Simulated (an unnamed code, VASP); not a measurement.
## CaS (Oldhamite): VASP beside the unnamed code

One calculation is typed for both programs; each brings its own data sets. How far apart do they land? The cell is taken from a series of runs on this material, whose earlier steps may have relaxed, scaled, displaced or heated it; both programs get it as it stands.

Calculated with the unnamed code; plane waves, with VASP 6.6.1 beside it; RPBE.

## Step 1: Set-up

The structure is cubic, space group Fm-3m (No. 225). The conventional cell has a = 5.787 Å, b = 5.787 Å, c = 5.787 Å, α = 90.00°, β = 90.00°, γ = 90.00°. Ca has 6 S at 2.89 Å nearest. Nearest to S lie 6 Ca at 2.89 Å. Farther neighbours and most contacts between anions are not listed.

## Step 2: VASP: zone-centre phonons, RPBE

Second derivatives magnify differences that forces hide, and they need a tight electronic threshold.

Lines of VASP's logs that name or quote its potential files are left out.

INCAR

```
SYSTEM = CaS
PREC = Accurate
ENCUT = 500
EDIFF = 1E-08
NELM = 120
ISMEAR = 0
SIGMA = 0.01
LREAL = .FALSE.
ALGO = Normal
GGA = RP
NBANDS = 14
LORBIT = 11
LWAVE = .FALSE.
LCHARG = .FALSE.
ISIF = 2
IBRION = 8
LEPSILON = .TRUE.
LASPH = .TRUE.
GGA_COMPAT = .FALSE.
EFERMI = MIDGAP
```

POSCAR

```
CaS
1.0
    0.0000000000      2.8935591301      2.8935591301
    2.8935591301      0.0000000000      2.8935591301
    2.8935591301      2.8935591301      0.0000000000
Ca S
1 1
Direct
    0.0000000000      0.0000000000      0.0000000000
    0.5000000000      0.5000000000      0.5000000000
```

KPOINTS

```
Automatic mesh
0
Gamma
8 8 8
0 0 0
```

Potentials, in the order of the species: Ca_sv and S (PBE family, release 64).

Launch:

```console
$ mpirun -np 1 vasp_std
```

Numbers of over 12 decimals in the logs are rounded to 6 here.

Output:

```text
[banner, memory and clock lines left out]
running    1 mpi-ranks, on    1 nodes
 distrk:  each k-point on    1 cores,    1 groups
 distr:  one band on    1 cores,    1 groups

 POSCAR found type information on POSCAR CaS
 POSCAR found :  2 types and       2 ions
|                                                                             |
|               ----> ADVICE to this user running VASP <----                  |
|                                                                             |
|     You enforced a specific xc type in the INCAR file but a different       |
|     [... a line on the potential file left out ...]
|     I HOPE YOU KNOW WHAT YOU ARE DOING!                                     |
|                                                                             |

 LDA part: xc-table for (Slater+PW92), standard interpolation
 POSCAR, INCAR and KPOINTS ok, starting setup
 FFT: planning ... GRIDC
 FFT: planning ... GRID_SOFT
 FFT: planning ... GRID
 WAVECAR not read
 entering main loop
       N       E                     dE             d eps       ncg     rms          rms(c)
DAV:   1     0.108111543258E+03    0.10811E+03   -0.75340E+03   812   0.104E+03
DAV:   2    -0.466404564660E+01   -0.11278E+03   -0.10663E+03  1016   0.254E+02
DAV:   3    -0.976393376225E+01   -0.50999E+01   -0.50457E+01  1124   0.519E+01
DAV:   4    -0.100252205073E+02   -0.26129E+00   -0.26122E+00  1202   0.104E+01
DAV:   5    -0.100280741402E+02   -0.28536E-02   -0.28535E-02  1088   0.117E+00    0.554E+00
DAV:   6    -0.976980638932E+01    0.25827E+00   -0.51584E-01   968   0.358E+00    0.386E+00
DAV:   7    -0.977742985603E+01   -0.76235E-02   -0.14252E-01  1110   0.234E+00    0.203E+00
DAV:   8    -0.979211776202E+01   -0.14688E-01   -0.31259E-02   836   0.141E+00    0.311E-01
DAV:   9    -0.979183569601E+01    0.28207E-03   -0.13476E-03  1096   0.332E-01    0.105E-01
DAV:  10    -0.979250597960E+01   -0.67028E-03   -0.84293E-04   956   0.201E-01    0.510E-02
DAV:  11    -0.979260157778E+01   -0.95598E-04   -0.24892E-04   872   0.122E-01    0.373E-02
DAV:  12    -0.979260412392E+01   -0.25461E-05   -0.17400E-05  1050   0.291E-02    0.561E-03
DAV:  13    -0.979260282917E+01    0.12948E-05   -0.86661E-07  1004   0.896E-03    0.375E-03
DAV:  14    -0.979260310244E+01   -0.27327E-06   -0.44437E-07   854   0.411E-03    0.177E-03
DAV:  15    -0.979260314923E+01   -0.46791E-07   -0.13134E-08   810   0.848E-04    0.871E-04
DAV:  16    -0.979260312725E+01    0.21985E-07   -0.57930E-09   484   0.448E-04    0.307E-04
DAV:  17    -0.979260313151E+01   -0.42569E-08   -0.71182E-10   466   0.189E-04
   1 F= -.97926031E+01 E0= -.97926031E+01  d E =0.000000E+00
 Linear response reoptimize wavefunctions to high precision
DAV:   1    -0.979260313148E+01    0.22737E-10   -0.31848E-10   574   0.113E-04
 Linear response G [H, r] |phi>, progress :
  Direction:   1
       N       E                     dE             d eps       ncg     rms
RMM:   1    -0.573316797125E+02   -0.57332E+02    0.56891E+02  1436   0.160E+02
RMM:   2    -0.577352455940E+02   -0.40357E+00   -0.18552E+01  1461   0.274E+01
RMM:   3    -0.580914921005E+02   -0.35625E+00   -0.33506E+00  1794   0.915E+00
RMM:   4    -0.582032318952E+02   -0.11174E+00   -0.11215E+00  1942   0.341E+00
RMM:   5    -0.582395983884E+02   -0.36366E-01   -0.18436E-01  1892   0.132E+00
RMM:   6    -0.582452108315E+02   -0.56124E-02   -0.34349E-02  1966   0.556E-01
RMM:   7    -0.582461153417E+02   -0.90451E-03   -0.94569E-04  1979   0.234E-01
RMM:   8    -0.582464069147E+02   -0.29157E-03   -0.63716E-03  1991   0.109E-01
RMM:   9    -0.582465221425E+02   -0.11523E-03    0.46707E-03  1961   0.484E-02
RMM:  10    -0.582465218241E+02    0.31838E-06   -0.95775E-04  1961   0.231E-02
RMM:  11    -0.582465256331E+02   -0.38090E-05    0.68855E-04  1900   0.113E-02
RMM:  12    -0.582465239544E+02    0.16787E-05   -0.21959E-04  1850   0.556E-03
RMM:  13    -0.582465250224E+02   -0.10680E-05    0.11958E-04  1754   0.289E-03
RMM:  14    -0.582465247914E+02    0.23105E-06   -0.75702E-05  1651   0.161E-03
RMM:  15    -0.582465249008E+02   -0.10940E-06   -0.45541E-06  1493   0.100E-03
RMM:  16    -0.582465248892E+02    0.11505E-07   -0.45188E-05  1346   0.670E-04
RMM:  17    -0.582465249149E+02   -0.25663E-07   -0.25577E-05  1231   0.506E-04
RMM:  18    -0.582465248941E+02    0.20779E-07   -0.41906E-05  1131   0.419E-04
RMM:  19    -0.582465249328E+02   -0.38716E-07   -0.33422E-05  1032   0.372E-04
RMM:  20    -0.582465249108E+02    0.22057E-07   -0.42493E-05   976   0.347E-04
RMM:  21    -0.582465249353E+02   -0.24532E-07   -0.33423E-05   920   0.337E-04
RMM:  22    -0.582465249195E+02    0.15840E-07   -0.43481E-05   901   0.329E-04
RMM:  23    -0.582465249369E+02   -0.17383E-07   -0.33337E-05   875   0.326E-04
 Linear response G [H, r] |phi>, progress :
  Direction:   2
[...]
RMM:   5    -0.585134056963E+00   -0.34453E-01   -0.62538E-03  3321   0.554E-01    0.764E-02
RMM:   6    -0.585445739286E+00   -0.31168E-03   -0.19074E-03  3736   0.190E-01    0.495E-02
RMM:   7    -0.587564308109E+00   -0.21186E-02   -0.29453E-04  3574   0.961E-02    0.113E-02
RMM:   8    -0.588444417829E+00   -0.88011E-03   -0.10794E-04  3732   0.421E-02    0.508E-03
RMM:   9    -0.588626079520E+00   -0.18166E-03   -0.93467E-05  3863   0.167E-02    0.352E-03
[...]
RMM:  19    -0.588677960052E+00    0.32804E-06   -0.44178E-08  2204   0.558E-05    0.698E-06
 change of polarisation eV/A/(eV/A) component  2 :     0.160     1.024    -0.025
 dielectric tensor                  component  2 :     0.599     4.825    -0.094
 Linear response to external field, progress :
  Direction:   3
       N       E                     dE             d eps       ncg     rms          rms(c)
RMM:   1    -0.533125001452E+00   -0.53313E+00   -0.18614E+00  3652   0.497E+00
RMM:   2    -0.558016117461E+00   -0.24891E-01   -0.85520E-02  3146   0.117E+00    0.155E+00
RMM:   3    -0.520925906160E+00    0.37090E-01   -0.10817E-01  3199   0.154E+00    0.800E-01
RMM:   4    -0.550694919867E+00   -0.29769E-01   -0.54885E-02  3368   0.119E+00    0.286E-01
RMM:   5    -0.585181780861E+00   -0.34487E-01   -0.62439E-03  3333   0.555E-01    0.764E-02
RMM:   6    -0.585466832442E+00   -0.28505E-03   -0.19166E-03  3749   0.192E-01    0.504E-02
RMM:   7    -0.587473124168E+00   -0.20063E-02   -0.29822E-04  3605   0.959E-02    0.122E-02
RMM:   8    -0.588444212943E+00   -0.97109E-03   -0.14551E-04  3719   0.427E-02    0.476E-03
RMM:   9    -0.588622475871E+00   -0.17826E-03   -0.13491E-04  3881   0.168E-02    0.335E-03
RMM:  10    -0.588652714508E+00   -0.30239E-04   -0.77119E-05  3853   0.746E-03    0.192E-03
RMM:  11    -0.588670354752E+00   -0.17640E-04   -0.36884E-05  3849   0.378E-03    0.762E-04
RMM:  12    -0.588672180495E+00   -0.18257E-05   -0.19783E-05  3971   0.166E-03    0.791E-04
RMM:  13    -0.588666025705E+00    0.61548E-05   -0.99418E-06  3745   0.836E-04    0.128E-03
RMM:  14    -0.588677188331E+00   -0.11163E-04   -0.47050E-06  3273   0.839E-04    0.242E-04
RMM:  15    -0.588679862537E+00   -0.26742E-05   -0.20054E-06  3678   0.391E-04    0.182E-04
RMM:  16    -0.588679532614E+00    0.32992E-06   -0.11471E-06  3374   0.135E-04    0.152E-04
RMM:  17    -0.588678437982E+00    0.10946E-05   -0.69553E-07  3216   0.119E-04    0.519E-05
RMM:  18    -0.588678317788E+00    0.12019E-06   -0.28334E-07  2083   0.543E-05    0.400E-05
RMM:  19    -0.588677967807E+00    0.34998E-06   -0.65928E-08  2259   0.579E-05    0.870E-06
 change of polarisation eV/A/(eV/A) component  3 :     0.013     0.109     1.024
 dielectric tensor                  component  3 :     0.048     0.407     4.825
 Linear response DOF=           2
 Linear response progress:
  Degree of freedom:   1/  2
       N       E                     dE             d eps       ncg     rms          rms(c)
RMM:   1    -0.460736249113E+00   -0.46074E+00    0.85420E-01  1863   0.118E+01
RMM:   2    -0.411400553473E+00    0.49336E-01   -0.82425E-02  2627   0.261E+00    0.207E-01
RMM:   3    -0.412215945991E+00   -0.81539E-03   -0.19284E-02  3334   0.773E-01    0.142E-01
RMM:   4    -0.413014085165E+00   -0.79814E-03   -0.36229E-03  3698   0.311E-01    0.784E-02
RMM:   5    -0.413330417478E+00   -0.31633E-03   -0.54060E-04  3603   0.129E-01    0.108E-02
RMM:   6    -0.413379099489E+00   -0.48682E-04   -0.20923E-04  3810   0.597E-02    0.150E-02
RMM:   7    -0.413400493343E+00   -0.21394E-04   -0.37606E-05  3764   0.272E-02    0.452E-03
RMM:   8    -0.413379041331E+00    0.21452E-04   -0.16194E-05  3871   0.157E-02    0.171E-03
RMM:   9    -0.413378328360E+00    0.71297E-06   -0.12565E-05  3955   0.802E-03    0.992E-04
RMM:  10    -0.413377984756E+00    0.34360E-06   -0.38631E-06  3949   0.501E-03    0.268E-04
RMM:  11    -0.413378175228E+00   -0.19047E-06   -0.38513E-06  4148   0.341E-03    0.457E-05
RMM:  12    -0.413378597982E+00   -0.42275E-06   -0.23249E-06  4086   0.245E-03    0.825E-05
RMM:  13    -0.413378833277E+00   -0.23530E-06   -0.28736E-06  4318   0.193E-03    0.922E-05
RMM:  14    -0.413378879618E+00   -0.46341E-07   -0.17501E-06  3894   0.161E-03    0.568E-05
RMM:  15    -0.413379019906E+00   -0.14029E-06   -0.20184E-06  4186   0.133E-03    0.700E-05
RMM:  16    -0.413379116700E+00   -0.96795E-07   -0.13422E-06  4200   0.114E-03    0.797E-05
RMM:  17    -0.413379174652E+00   -0.57951E-07   -0.10768E-06  3776   0.981E-04    0.920E-05
RMM:  18    -0.413379325181E+00   -0.15053E-06   -0.18376E-06  3689   0.848E-04    0.106E-04
RMM:  19    -0.413379124155E+00    0.20103E-06    0.14157E-06  3839   0.729E-04    0.121E-04
RMM:  20    -0.413379562507E+00   -0.43835E-06   -0.25784E-06  3556   0.629E-04    0.128E-04
RMM:  21    -0.413379389576E+00    0.17293E-06   -0.23136E-07  3302   0.547E-04    0.135E-04
RMM:  22    -0.413379455076E+00   -0.65500E-07   -0.40377E-07  3366   0.469E-04    0.137E-04
 first order change of Fermi-energy  -0.16102E-03
 force on displaced ion       1 direction 1 :  -2.644   0.000   0.000
 Born effective charge ion    1 direction 1 :   2.384   0.000   0.000
 Linear response progress:
  Degree of freedom:   2/  2
       N       E                     dE             d eps       ncg     rms          rms(c)
RMM:   1    -0.115518067669E+00   -0.11552E+00   -0.48678E-02  3772   0.162E+00
RMM:   2    -0.107921964438E+00    0.75961E-02   -0.94754E-03  3177   0.489E-01    0.117E-01
RMM:   3    -0.108646750056E+00   -0.72479E-03   -0.81654E-04  3005   0.150E-01    0.425E-02
RMM:   4    -0.109507690162E+00   -0.86094E-03   -0.23175E-04  2984   0.727E-02    0.202E-02
RMM:   5    -0.109632029944E+00   -0.12434E-03   -0.49087E-05  3382   0.277E-02    0.158E-02
RMM:   6    -0.109683199805E+00   -0.51170E-04   -0.87649E-06  3096   0.171E-02    0.434E-03
RMM:   7    -0.109707053552E+00   -0.23854E-04   -0.29032E-06  3520   0.649E-03    0.179E-03
RMM:   8    -0.109700481600E+00    0.65720E-05   -0.81334E-07  3598   0.304E-03    0.425E-04
RMM:   9    -0.109704198793E+00   -0.37172E-05   -0.28432E-06  3717   0.120E-03    0.140E-04
RMM:  10    -0.109704043739E+00    0.15505E-06    0.11969E-05  3730   0.545E-04    0.647E-05
RMM:  11    -0.109703201486E+00    0.84225E-06    0.12350E-06  3808   0.243E-04    0.201E-05
RMM:  12    -0.109703182380E+00    0.19106E-07   -0.10616E-06  3886   0.996E-05    0.298E-05
RMM:  13    -0.109703190370E+00   -0.79898E-08    0.45394E-07  3925   0.426E-05    0.708E-06
RMM:  14    -0.109703163762E+00    0.26608E-07   -0.69159E-08  3774   0.213E-05    0.639E-06
RMM:  15    -0.109703162486E+00    0.12758E-08   -0.18562E-08  3730   0.924E-06    0.360E-06
 first order change of Fermi-energy   0.44852E-03
 force on displaced ion       2 direction 1 :  -2.630   0.000   0.000
 Born effective charge ion    2 direction 1 :  -2.386   0.000   0.000
 Born effective charges drift removed
 Linear response finished
```

From OUTCAR (step 2):

```text
ion  position               nearest neighbor table
   1  0.000  0.000  0.000-   2 2.89   2 2.89   2 2.89   2 2.89   2 2.89   2 2.89
   2  0.500  0.500  0.500-   1 2.89   1 2.89   1 2.89   1 2.89   1 2.89   1 2.89

  LATTYP: Found a face centered cubic cell.
 ALAT       =     5.7871182602

 Subroutine GETGRP returns: Found 48 space group operations
 (whereof 48 operations were pure point group operations)

The static configuration has the point symmetry O_h .

 Found     29 irreducible k-points:

   k-points           NKPTS =     29   k-points in BZ     NKDIM =     29   number of bands    NBANDS=     14

   dimension x,y,z NGX =    30 NGY =   30 NGZ =   30
   dimension x,y,z NGXF=    60 NGYF=   60 NGZF=   60

   ENCUT  =  500.0 eV  36.75 Ry    6.06 a.u.   7.46  7.46  7.46*2*pi/ulx,y,z

   NELECT =      16.0000    total number of electrons

 k-points in reciprocal lattice and weights: Automatic mesh
   0.00000000  0.00000000  0.00000000       0.002
   0.12500000  0.00000000  0.00000000       0.016
   0.25000000  0.00000000  0.00000000       0.016
   0.37500000  0.00000000  0.00000000       0.016
   0.50000000  0.00000000  0.00000000       0.008
   0.12500000  0.12500000  0.00000000       0.012
   0.25000000  0.12500000  0.00000000       0.047
   0.37500000  0.12500000  0.00000000       0.047
   0.50000000  0.12500000  0.00000000       0.047
[...]
-0.37500000  0.50000000  0.12500000       0.023
  -0.25000000  0.50000000  0.25000000       0.012

 average (electrostatic) potential at core
       1 -45.9283       2 -87.0340

  Total        0.0315803      0.0315803      0.0315803      0.0000000      0.0000000     -0.0000000
  in kB        1.0442389      1.0442389      1.0442389      0.0000000      0.0000000     -0.0000000
  external PRESSURE =       1.0442389 kB  Pullay stress =       0.0000000 kB

  energy-cutoff  :      500.00
  volume of cell :       48.45
      direct lattice vectors                 reciprocal lattice vectors
     0.000000000  2.893559130  2.893559130    -0.172797575  0.172797575  0.172797575
     2.893559130  0.000000000  2.893559130     0.172797575 -0.172797575  0.172797575
     2.893559130  2.893559130  0.000000000     0.172797575  0.172797575 -0.172797575

 POSITION                                       TOTAL-FORCE (eV/Angst)
 -----------------------------------------------------------------------------------
      0.00000      0.00000      0.00000        -0.000000     -0.000000     -0.000000
      2.89356      2.89356      2.89356         0.000000      0.000000      0.000000
 -----------------------------------------------------------------------------------
    total drift:                               -0.000000      0.000000      0.000000

 MACROSCOPIC STATIC DIELECTRIC TENSOR (including local field effects in DFT)
 ------------------------------------------------------
           4.825326    -0.000000    -0.000000
          -0.000000     4.825326     0.000000
          -0.000000     0.000000     4.825326
 ------------------------------------------------------

 PIEZOELECTRIC TENSOR (including local field effects)  for field in x, y, z        (C/m^2)
          XX          YY          ZZ          XY          YZ          ZX
  --------------------------------------------------------------------------------
  x     0.00000     0.00000     0.00000     0.00000     0.00000     0.00000
  y     0.00000     0.00000     0.00000     0.00000     0.00000     0.00000
  z     0.00000     0.00000     0.00000     0.00000     0.00000     0.00000

 BORN EFFECTIVE CHARGES (including local field effects) (in |e|, cummulative output)
 ---------------------------------------------------------------------------------
 ion    1
    1     2.38508     0.00000    -0.00000
    2     0.00000     2.38508     0.00000
    3    -0.00000     0.00000     2.38508
 ion    2
    1    -2.38508     0.00000     0.00000
    2     0.00000    -2.38508    -0.00000
    3     0.00000    -0.00000    -2.38508

 Eigenvectors and eigenvalues of the dynamical matrix
 ----------------------------------------------------

   1 f  =    6.013917 THz    37.786552 2PiTHz  200.602663 cm-1    24.871549 meV
             X         Y         Z           dx          dy          dz
      0.000000  0.000000  0.000000    -0.000000    0.667637   -0.000000
      2.893559  2.893559  2.893559     0.000000   -0.744487    0.000000

   2 f  =    6.013917 THz    37.786552 2PiTHz  200.602663 cm-1    24.871549 meV
             X         Y         Z           dx          dy          dz
      0.000000  0.000000  0.000000     0.445739    0.000000    0.497047
      2.893559  2.893559  2.893559    -0.497047   -0.000000   -0.554261

   3 f  =    6.013917 THz    37.786552 2PiTHz  200.602663 cm-1    24.871549 meV
             X         Y         Z           dx          dy          dz
      0.000000  0.000000  0.000000    -0.497047   -0.000000    0.445739
      2.893559  2.893559  2.893559     0.554261    0.000000   -0.497047

   4 f/i=    0.007666 THz     0.048164 2PiTHz    0.255695 cm-1     0.031702 meV
             X         Y         Z           dx          dy          dz
      0.000000  0.000000  0.000000    -0.225432    0.463457    0.537260
      2.893559  2.893559  2.893559    -0.202162    0.415617    0.481801

   5 f/i=    0.007666 THz     0.048164 2PiTHz    0.255695 cm-1     0.031702 meV
             X         Y         Z           dx          dy          dz
      0.000000  0.000000  0.000000     0.597907   -0.179441    0.405671
      2.893559  2.893559  2.893559     0.536188   -0.160918    0.363796

   6 f/i=    0.007666 THz     0.048164 2PiTHz    0.255695 cm-1     0.031702 meV
             X         Y         Z           dx          dy          dz
      0.000000  0.000000  0.000000    -0.382032   -0.554318    0.317873
      2.893559  2.893559  2.893559    -0.342597   -0.497099    0.285061

 MACROSCOPIC STATIC DIELECTRIC TENSOR IONIC CONTRIBUTION
 ------------------------------------------------------
           8.056664    -0.000000    -0.000000
          -0.000000     8.056664     0.000000
          -0.000000     0.000000     8.056664
 ------------------------------------------------------

 ELASTIC MODULI CONTR FROM IONIC RELAXATION (kBar)
 Direction    XX          YY          ZZ          XY          YZ          ZX
 --------------------------------------------------------------------------------
 XX           0.0000      0.0000      0.0000      0.0000      0.0000      0.0000
 YY           0.0000      0.0000      0.0000      0.0000      0.0000      0.0000
 ZZ           0.0000      0.0000      0.0000      0.0000      0.0000      0.0000
 XY           0.0000      0.0000      0.0000      0.0000      0.0000      0.0000
 YZ           0.0000      0.0000      0.0000      0.0000      0.0000      0.0000
 ZX           0.0000      0.0000      0.0000      0.0000      0.0000      0.0000
 --------------------------------------------------------------------------------

 PIEZOELECTRIC TENSOR IONIC CONTR  for field in x, y, z        (C/m^2)
          XX          YY          ZZ          XY          YZ          ZX
  --------------------------------------------------------------------------------
  x     0.00000     0.00000     0.00000     0.00000     0.00000     0.00000
  y     0.00000     0.00000     0.00000     0.00000     0.00000     0.00000
  z     0.00000     0.00000     0.00000     0.00000     0.00000     0.00000
```

[end of part 1 of 2]

[Lines on the potential files, build, host, timing and source positions are cut from VASP's logs without a mark.]

[Logs are printed without paths, hosts, clocks, repeated set-up lines and the standing remarks that a program may print on its own settings, such as how far it seeks lower states.]

[Hosts, paths, dates, database ids (printed as entryN), source tags and the programs' standing remarks are cut or masked in the printed files.]

[VASP runs that did not converge can be left out without a line of their own.]
